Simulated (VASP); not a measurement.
Crystal: Nb2GaC.

```
Nb Ga C
1.0
     3.14975    0.00000    0.00000
    -1.57487    2.72776    0.00000
     0.00000    0.00000   13.59696
Nb Ga C
4 2 2
Direct
  0.66667 0.33333 0.59058
  0.33333 0.66667 0.40942
  0.33333 0.66667 0.09058
  0.66667 0.33333 0.90942
  0.33333 0.66667 0.75000
  0.66667 0.33333 0.25000
  0.00000 0.00000 0.50000
  0.00000 0.00000 0.00000
```

The cell comes from a database or a generator and needn't be the stable form of this composition.

```yaml
Program: VASP 6.6.1
Task: relaxation of cell and atoms
Functional: BEEF-vdW
Potentials_or_basis: VASP PAW PBE potentials, release 64 (Nb_sv, Ga_d, C)
Cutoff: 600 eV
k_mesh: 10 × 10 × 2
Occupations: fermi-dirac, width 0.02 eV
Spin: no spin polarisation
```

At the start: pressure -0.7 GPa; volume 14.60 Å³/atom.

Question: How do energy, volume and symmetry change on relaxing?

Answer: Over 6 steps the energy falls by 2.6 meV/atom and the volume is 14.63 Å³/atom (+0.2 %); space group P6_3/mmc (No. 194, to 0.05 Å).

Step by step:
```
step  energy change (eV)  largest force (eV/Å)  pressure (GPa)  volume (Å³)
   1              0.0000                0.4642           -0.72       116.82
   2             -0.0074                0.2306            2.48       115.72
   3             -0.0145                0.0590            1.14       116.17
   4             -0.0192                0.0591           -0.51       117.43
   5             -0.0199                0.0290           -0.10       117.10
   6             -0.0205                0.0036           -0.04       117.03
```

Final structure:
```xyz
8
Lattice="3.1413 0.0000 0.0000 -1.5707 2.7205 0.0000 0.0000 0.0000 13.6941" Properties=species:S:1:pos:R:3 pbc="T T T"
Nb    1.5707    0.9068    8.0677
Nb    0.0000    1.8137    5.6264
Nb    0.0000    1.8137    1.2207
Nb    1.5707    0.9068   12.4734
Ga    0.0000    1.8137   10.2706
Ga    1.5707    0.9068    3.4235
C    -1.5707    2.7205    6.8470
C    -1.5707    2.7205   13.6941
```

Caveat: the PAW data sets were made with another functional, which shifts forces and pressure a little.

The BEEF-vdW cell relaxation behind this (8 atoms in its input) needed 20 min of wall time on one MPI rank of Intel Xeon 6975P-C (Granite Rapids). Launch command: `mpirun -np 1 vasp_std > vasp.out`. The host was shared with other jobs.
